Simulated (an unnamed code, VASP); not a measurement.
# Two plane-wave programs on MgRh

The input INCAR:

```
  PREC = Accurate
  ENCUT = 520
  EDIFF = 1E-6
  ISMEAR = 0
  SIGMA = 0.1
  LREAL = False
  LASPH = True
  NELM = 100
  ALGO = Normal
  ISIF = 2
  LWAVE = False
  LCHARG = True
  GGA = PE
  IVDW = 12
  LELF = True
  LVHAR = True
  NBANDS = 16
```

Contents of KPOINTS:

```
Automatic mesh
0
Gamma
  6 6 6
```

File POSCAR:

```
MgRh
1.0
    3.0868508800      0.0000000000      0.0000000000
    0.0000000000      3.0868508800      0.0000000000
    0.0000000000      0.0000000000      3.0868508800
Mg Rh
1 1
Direct
    0.0000000000      0.0000000000      0.0000000000
    0.5000000000      0.5000000000      0.5000000000
```

Input for the unnamed code:

```yaml
crystal:
  lattice:
    - [3.08685088, 0.0, 0.0]
    - [0.0, 3.08685088, 0.0]
    - [0.0, 0.0, 3.08685088]
  atoms:
    - { symbol: Mg, position: [0.0, 0.0, 0.0] }
    - { symbol: Rh, position: [0.5, 0.5, 0.5] }
basis:
  ecutwfc: 420
kpoints:
  mp_grid: { grid: [6, 6, 6] }
hamiltonian:
  xc: pbe
  dispersion: d3bj
scf:
  occupations: { method: gaussian, width: 0.1 }
  lower_state_search: "off"
output:
  forces: true
  stress: true
  eigenvalues: true
```

Alike in both runs: task single point; functional PBE; dispersion D3(BJ); k mesh 6 × 6 × 6; occupations gaussian, width 0.1 eV; no spin polarisation.

```csv
,VASP,unnamed code
version,VASP 6.6.1,unnamed code
potentials or method,"VASP PAW PBE potentials, release 64 (Mg, Rh_pv)","scalar-relativistic, plane waves, PAW"
plane-wave cutoff (eV),520,420
valence electrons in the cell,17,27
```

The unnamed code gave:

* gap on the k mesh at the Fermi level (eV): none
* pressure (GPa): -2.0

Question: Estimate VASP's values.

Answer: gap on the k mesh at the Fermi level (eV): none; pressure (GPa): -2.1.

A gap of «none» marks a metal or a gap that the smearing closes. The two sets of potentials don't hold the same shells in valence.

Caveats: pairwise dispersion overbinds metals, which lowers pressure and volume.

How long it took:

|  | unnamed code | VASP |
| --- | --- | --- |
| wall time | 2.5 s | not given |
| run on | 1 thread | 1 core |
| processor | Intel Xeon 6975P-C (Granite Rapids) | AMD EPYC 7R13 (Zen 3) |
| launch command | `dft run input.yaml --threads 1 --pin off --max-ram 2048MiB --backend cpu --events-out ev --progress --plain --runs-dir out` | `mpirun -np 1 vasp_std > vasp.out` |

Each time is that of a single run on a host shared with other jobs, which can slow it. A run may also have computed things that aren't shown. The unnamed code was a development build. These times show the scale of the cost.
